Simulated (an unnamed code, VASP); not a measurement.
# SiC (Moissanite) in two plane-wave programs, part 2 of 2

One calculation is typed for both programs; each brings its own data sets. How far apart do they land? The cell is taken from a series of runs on this material, whose earlier steps may have relaxed, scaled, displaced or heated it; both programs get it as it stands.

VASP 6.6.1 and the unnamed code.

So far: Set-up; the unnamed code: single point, r2SCAN, spin-orbit coupling.

## Step 3: VASP: single point, r2SCAN, spin-orbit coupling

Level of this step: r2SCAN, spin-orbit coupling; plane waves and PAW (Si, C) (VASP).

The same cell, functional, mesh and smearing now go to VASP, with its own data sets.

Lines of VASP's logs that name or quote its potential files are left out.

File INCAR:

```
SYSTEM = SiC
PREC = Accurate
ENCUT = 580
EDIFF = 1E-06
NELM = 200
ISMEAR = -1
SIGMA = 0.02
LREAL = .FALSE.
ALGO = Normal
METAGGA = R2SCAN
LASPH = .TRUE.
LNONCOLLINEAR = .TRUE.
MAGMOM = 0 0 0 0 0 0 0 0 0 0 0 0 0 0 0 0 0 0 0 0 0 0 0 0 0 0 0 0 0 0 0 0 0 0 0 0
NBANDS = 72
GGA_COMPAT = .FALSE.
LSORBIT = .TRUE.
LORBIT = 11
LWAVE = .FALSE.
LCHARG = .FALSE.
ISIF = 2
EFERMI = MIDGAP
LMIXTAU = .TRUE.
KPAR = 2
```

File POSCAR:

```
SiC
1.0
    3.0810000000      0.0000000000      0.0000000000
   -1.5405000000      2.6682242691      0.0000000000
    0.0000000000      0.0000000000     15.1248000000
Si C
6 6
Direct
    0.0000000000      0.0000000000      0.0000000000
    0.0000000000      0.0000000000      0.5000000000
    0.3333333333      0.6666666667      0.1664000000
    0.6666666667      0.3333333333      0.6664000000
    0.6666666667      0.3333333333      0.3329000000
    0.3333333333      0.6666666667      0.8329000000
    0.3333333333      0.6666666667      0.0412000000
    0.6666666667      0.3333333333      0.5412000000
    0.6666666667      0.3333333333      0.2080000000
    0.3333333333      0.6666666667      0.7080000000
    0.0000000000      0.0000000000      0.3746000000
    0.0000000000      0.0000000000      0.8746000000
```

File KPOINTS:

```
Automatic mesh
0
Gamma
12 12 2
0 0 0
```

The projector-augmented-wave data sets are Si and C (PBE family, release 64).

Started as:

```sh
$ mpirun -np 2 vasp_ncl
```

Numbers of over 12 decimals in the logs are rounded to 6 here.

What it wrote:

```text
[banner, memory and clock lines left out]
running    2 mpi-ranks, on    1 nodes
 distrk:  each k-point on    1 cores,    2 groups
 distr:  one band on    1 cores,    1 groups

 POSCAR found type information on POSCAR SiC
 POSCAR found :  2 types and      12 ions
|                                                                             |
|               ----> ADVICE to this user running VASP <----                  |
|                                                                             |
|     You enforced a specific xc type in the INCAR file but a different       |
|     [... a line on the potential file left out ...]
|     I HOPE YOU KNOW WHAT YOU ARE DOING!                                     |
|                                                                             |

 LDA part: xc-table for (None), standard interpolation
 POSCAR, INCAR and KPOINTS ok, starting setup
 FFT: planning ... GRIDC
 FFT: planning ... GRID_SOFT
 FFT: planning ... GRID
 WAVECAR not read
 entering main loop
       N       E                     dE             d eps       ncg     rms          rms(c)
DAV:   1     0.115677933705E+03    0.11568E+03   -0.23909E+04  5472   0.135E+03
DAV:   2    -0.119187179741E+03   -0.23487E+03   -0.21958E+03  6848   0.233E+02
DAV:   3    -0.133683558100E+03   -0.14496E+02   -0.14370E+02  7056   0.531E+01
DAV:   4    -0.133929038097E+03   -0.24548E+00   -0.24480E+00  6872   0.774E+00
DAV:   5    -0.133934386011E+03   -0.53479E-02   -0.53425E-02  6816   0.109E+00    0.225E+01
DAV:   6    -0.111825498995E+03    0.22109E+02   -0.30502E+01  6440   0.212E+01    0.127E+01
DAV:   7    -0.115667496294E+03   -0.38420E+01   -0.22908E+00  6800   0.746E+00    0.497E+00
DAV:   8    -0.120470108497E+03   -0.48026E+01   -0.15304E+00  6016   0.695E+00    0.357E+00
DAV:   9    -0.118388444864E+03    0.20817E+01   -0.42665E-01  6072   0.390E+00    0.163E+00
DAV:  10    -0.116299076487E+03    0.20894E+01   -0.63905E-01  5984   0.510E+00    0.537E-01
DAV:  11    -0.115950462365E+03    0.34861E+00   -0.31858E-02  6640   0.118E+00    0.462E-01
DAV:  12    -0.115951026418E+03   -0.56405E-03   -0.22916E-02  6144   0.949E-01    0.301E-01
DAV:  13    -0.115953407802E+03   -0.23814E-02   -0.43749E-02  5856   0.155E+00    0.993E-02
DAV:  14    -0.115950132933E+03    0.32749E-02   -0.37740E-03  6688   0.393E-01    0.126E-01
DAV:  15    -0.115968433022E+03   -0.18300E-01   -0.55162E-03  5880   0.521E-01    0.643E-02
DAV:  16    -0.115969444619E+03   -0.10116E-02   -0.41714E-04  6344   0.130E-01    0.311E-02
DAV:  17    -0.115969608986E+03   -0.16437E-03   -0.44478E-05  6440   0.452E-02    0.245E-02
DAV:  18    -0.115969395772E+03    0.21321E-03   -0.43412E-05  6320   0.480E-02    0.196E-02
DAV:  19    -0.115969460347E+03   -0.64575E-04   -0.47699E-05  5880   0.498E-02    0.871E-03
DAV:  20    -0.115969472033E+03   -0.11686E-04   -0.90622E-06  6328   0.149E-02    0.780E-03
DAV:  21    -0.115969470441E+03    0.15922E-05   -0.27138E-06  6072   0.115E-02    0.291E-03
DAV:  22    -0.115969470364E+03    0.77468E-07   -0.70921E-07  4056   0.668E-03
   1 F= -.11596947E+03 E0= -.11596947E+03  d E =0.000000E+00  mag=     0.0000    -0.0000    -0.0000
```

From OUTCAR (step 3):

```text
ion  position               nearest neighbor table
   1  0.000  0.000  0.000-   7 1.88   7 1.88   7 1.88  12 1.90   3 3.08   3 3.08   3 3.08   6 3.09
                             6 3.09   6 3.09
   2  0.000  0.000  0.500-   8 1.88   8 1.88   8 1.88  11 1.90   4 3.08   4 3.08   4 3.08   5 3.09
                             5 3.09   5 3.09
   3  0.333  0.667  0.166-   9 1.89   9 1.89   9 1.89   7 1.89   1 3.08   1 3.08   1 3.08   5 3.08
                             5 3.08   5 3.08
   4  0.667  0.333  0.666-  10 1.89  10 1.89  10 1.89   8 1.89   2 3.08   2 3.08   2 3.08   6 3.08
                             6 3.08   6 3.08
   5  0.667  0.333  0.333-  11 1.89  11 1.89  11 1.89   9 1.89   3 3.08   3 3.08   3 3.08   2 3.09
                             2 3.09   2 3.09
   6  0.333  0.667  0.833-  12 1.89  12 1.89  12 1.89  10 1.89   4 3.08   4 3.08   4 3.08   1 3.09
                             1 3.09   1 3.09
   7  0.333  0.667  0.041-   1 1.88   1 1.88   1 1.88   3 1.89
   8  0.667  0.333  0.541-   2 1.88   2 1.88   2 1.88   4 1.89
   9  0.667  0.333  0.208-   3 1.89   3 1.89   3 1.89   5 1.89
  10  0.333  0.667  0.708-   4 1.89   4 1.89   4 1.89   6 1.89
  11  0.000  0.000  0.375-   5 1.89   5 1.89   5 1.89   2 1.90
  12  0.000  0.000  0.875-   6 1.89   6 1.89   6 1.89   1 1.90

  LATTYP: Found a hexagonal cell.
 ALAT       =     3.0810000000
 C/A-ratio  =     4.9090555015

 Subroutine GETGRP returns: Found 12 space group operations
 (whereof  6 operations were pure point group operations)

The static configuration has the point symmetry C_3v.
 The point group associated with its full space group is C_6v.

 Found     38 irreducible k-points:

   k-points           NKPTS =     38   k-points in BZ     NKDIM =     38   number of bands    NBANDS=     72

   dimension x,y,z NGX =    24 NGY =   24 NGZ =  120
   dimension x,y,z NGXF=    48 NGYF=   48 NGZF=  240

   ENCUT  =  580.0 eV  42.63 Ry    6.53 a.u.   6.05  6.05 29.70*2*pi/ulx,y,z

   NELECT =      48.0000    total number of electrons

 k-points in reciprocal lattice and weights: Automatic mesh
   0.00000000  0.00000000  0.00000000       0.003
   0.08333333  0.00000000  0.00000000       0.021
   0.16666667 -0.00000000  0.00000000       0.021
   0.25000000  0.00000000  0.00000000       0.021
   0.33333333 -0.00000000  0.00000000       0.021
   0.41666667 -0.00000000  0.00000000       0.021
   0.50000000  0.00000000  0.00000000       0.010
   0.08333333  0.08333333  0.00000000       0.021
   0.16666667  0.08333333  0.00000000       0.042
[...]
0.33333333  0.25000000  0.50000000       0.042
   0.33333333  0.33333333  0.50000000       0.007

 average (electrostatic) potential at core
       1 -83.3894       2 -83.3894       3 -83.3594       4 -83.3594       5 -83.3077
       6 -83.3077       7 -46.7683       8 -46.7683       9 -46.7057      10 -46.7057
      11 -46.6476      12 -46.6476

 E-fermi :   9.2112

 k-point     1 :       0.0000    0.0000    0.0000
  band No.  band energies     occupation
    ...
     44       7.9793      1.00000
     45       8.0120      1.00000
     46       8.0120      1.00000
     47       8.0198      1.00000
     48       8.0198      1.00000
     49      13.7480      0.00000
     50      13.7480      0.00000
     51      13.9259      0.00000
     52      13.9259      0.00000
     53      14.3255      0.00000
    ...

 k-point     2 :       0.0833    0.0000    0.0000
  band No.  band energies     occupation
    ...
     44       7.5998      1.00000
     45       7.8984      1.00000
     46       7.9014      1.00000
     47       7.9633      1.00000
     48       7.9634      1.00000
     49      14.0526      0.00000
     50      14.0532      0.00000
     51      14.2565      0.00000
     52      14.2572      0.00000
     53      14.4912      0.00000
    ...

 k-point     3 :       0.1667   -0.0000    0.0000
  band No.  band energies     occupation
    ...
     44       7.2796      1.00000
     45       7.6624      1.00000
     46       7.6663      1.00000
     47       7.7637      1.00000
     48       7.7638      1.00000
     49      13.2368      0.00000
     50      13.2393      0.00000
     51      13.6336      0.00000
     52      13.6358      0.00000
     53      13.7298      0.00000
    ...

  Total       -0.6469860     -0.6469860     -0.8525588      0.0000000     -0.0000000      0.0000000
  in kB       -8.3368469     -8.3368469    -10.9857889      0.0000000     -0.0000000      0.0000000
  external PRESSURE =      -9.2198276 kB  Pullay stress =       0.0000000 kB

  energy-cutoff  :      580.00
  volume of cell :      124.34
      direct lattice vectors                 reciprocal lattice vectors
     3.081000000  0.000000000  0.000000000     0.324569945  0.187390545  0.000000000
    -1.540500000  2.668224269  0.000000000     0.000000000  0.374781090  0.000000000
     0.000000000  0.000000000 15.124800000     0.000000000  0.000000000  0.066116577

 POSITION                                       TOTAL-FORCE (eV/Angst)
 -----------------------------------------------------------------------------------
      0.00000      0.00000      0.00000        -0.000000      0.000000     -0.171014
      0.00000      0.00000      7.56240         0.000000     -0.000000     -0.171014
     -0.00000      1.77882      2.51677        -0.000000     -0.000000      0.002284
      1.54050      0.88941     10.07917        -0.000000      0.000000      0.002284
      1.54050      0.88941      5.03505         0.000000     -0.000000      0.104939
     -0.00000      1.77882     12.59745        -0.000000      0.000000      0.104939
     -0.00000      1.77882      0.62314        -0.000000      0.000000      0.190028
      1.54050      0.88941      8.18554         0.000000     -0.000000      0.190028
      1.54050      0.88941      3.14596         0.000000     -0.000000     -0.045778
     -0.00000      1.77882     10.70836        -0.000000      0.000000     -0.045778
      0.00000      0.00000      5.66575        -0.000000     -0.000000     -0.080458
      0.00000      0.00000     13.22815        -0.000000      0.000000     -0.080458
 -----------------------------------------------------------------------------------
    total drift:                               -0.000000     -0.000000     -0.002482

  FREE ENERGIE OF THE ION-ELECTRON SYSTEM (eV)
  ---------------------------------------------------
  free  energy   TOTEN  =      -115.9694703637 eV

  energy  without entropy=     -115.9694703637  energy(sigma->0) =     -115.96947036

 Spin-Orbit-Coupling matrix elements
 Ion:    1  E_soc:     -0.0002614
 Ion:    2  E_soc:     -0.0002614
 Ion:    3  E_soc:     -0.0002613
 Ion:    4  E_soc:     -0.0002613
 Ion:    5  E_soc:     -0.0002610
 Ion:    6  E_soc:     -0.0002610
 Ion:    7  E_soc:     -0.0000165
 Ion:    8  E_soc:     -0.0000165
 Ion:    9  E_soc:     -0.0000165
 Ion:   10  E_soc:     -0.0000165
 Ion:   11  E_soc:     -0.0000163
 Ion:   12  E_soc:     -0.0000163

 total charge
# of ion       s       p       d       tot
------------------------------------------
    1        0.702   0.980   0.000   1.681
    2        0.702   0.980   0.000   1.681
    3        0.702   0.978   0.000   1.680
    4        0.702   0.978   0.000   1.680
    5        0.702   0.975   0.000   1.677
    6        0.702   0.975   0.000   1.677
    7        0.849   1.714   0.000   2.563
    8        0.849   1.714   0.000   2.563
    9        0.849   1.713   0.000   2.562
   10        0.849   1.713   0.000   2.562
   11        0.849   1.712   0.000   2.561
   12        0.849   1.712   0.000   2.561
--------------------------------------------------
tot          9.305  16.145   0.000  25.450

 magnetization (x)
# of ion       s       p       d       tot
------------------------------------------
    1        0.000   0.000   0.000   0.000
    2        0.000  -0.000   0.000  -0.000
    3        0.000  -0.000   0.000  -0.000
    4        0.000   0.000   0.000   0.000
    5       -0.000   0.000   0.000  -0.000
    6        0.000   0.000   0.000   0.000
    7        0.000   0.000   0.000   0.000
    8       -0.000   0.000   0.000  -0.000
    9       -0.000  -0.000   0.000  -0.000
   10       -0.000   0.000   0.000   0.000
   11        0.000   0.000   0.000   0.000
   12       -0.000  -0.000   0.000  -0.000
--------------------------------------------------
tot         -0.000   0.000   0.000  -0.000

 magnetization (y)
# of ion       s       p       d       tot
------------------------------------------
    1        0.000   0.000   0.000   0.000
    2        0.000  -0.000   0.000  -0.000
    3        0.000   0.000   0.000   0.000
    4        0.000   0.000   0.000   0.000
    5        0.000   0.000   0.000   0.000
    6        0.000   0.000   0.000   0.000
    7        0.000   0.000   0.000   0.000
    8        0.000   0.000   0.000   0.000
    9        0.000   0.000   0.000   0.000
   10       -0.000   0.000   0.000  -0.000
   11        0.000   0.000   0.000   0.000
   12        0.000   0.000   0.000   0.000
--------------------------------------------------
tot         -0.000   0.000   0.000   0.000

 magnetization (z)
# of ion       s       p       d       tot
------------------------------------------
    1        0.000  -0.000   0.000  -0.000
    2        0.000  -0.000   0.000  -0.000
    3       -0.000  -0.000   0.000  -0.000
    4       -0.000  -0.000   0.000  -0.000
    5        0.000   0.000   0.000   0.000
    6       -0.000  -0.000   0.000  -0.000
    7        0.000   0.000   0.000   0.000
    8        0.000   0.000   0.000   0.000
    9       -0.000   0.000   0.000   0.000
   10       -0.000  -0.000   0.000  -0.000
   11        0.000   0.000   0.000   0.000
   12        0.000   0.000   0.000   0.000
--------------------------------------------------
tot          0.000  -0.000   0.000  -0.000

[... 3 further parts left out ...]
```

The run ends at a pressure of -0.92 GPa, with forces up to 0.19 eV/Å.

## Step 4: Comparison

Known differences besides the potentials themselves: spin-orbit coupling enters by fully relativistic files in the unnamed code and inside the spheres in VASP; VASP keeps PBE cores, the unnamed code makes them for the functional; the cutoff is 500 eV in the unnamed code and 580 eV in VASP. Total energies have different zeros and are not compared.

Both answers:

| quantity | unnamed code | VASP | difference |
| --- | --- | --- | --- |
| gap on the k mesh (eV) | 2.372 | 2.383 | -0.011 |

A gap on the mesh is an upper bound, since the band edges may lie between its points.

## Step 5: Outcome

* difference in gap on the k mesh (single point, r2SCAN, spin-orbit coupling): -0.011 eV

**Reading.** The difference in gap on the k mesh is -0.011 eV (single point, r2SCAN, spin-orbit coupling), within the 0.08 eV picked in this series as the mark of a large difference. How closely two codes agree says nothing of how well the functional describes the real material.

[Lines on the potential files, build, host, timing and source positions are cut from VASP's logs without a mark.]

[Logs are printed without paths, hosts, clocks, repeated set-up lines and the standing remarks that a program may print on its own settings, such as how far it seeks lower states.]

[Hosts, paths, dates, database ids (printed as entryN), source tags and the programs' standing remarks are cut or masked in the printed files.]

[VASP runs that did not converge can be left out without a line of their own.]
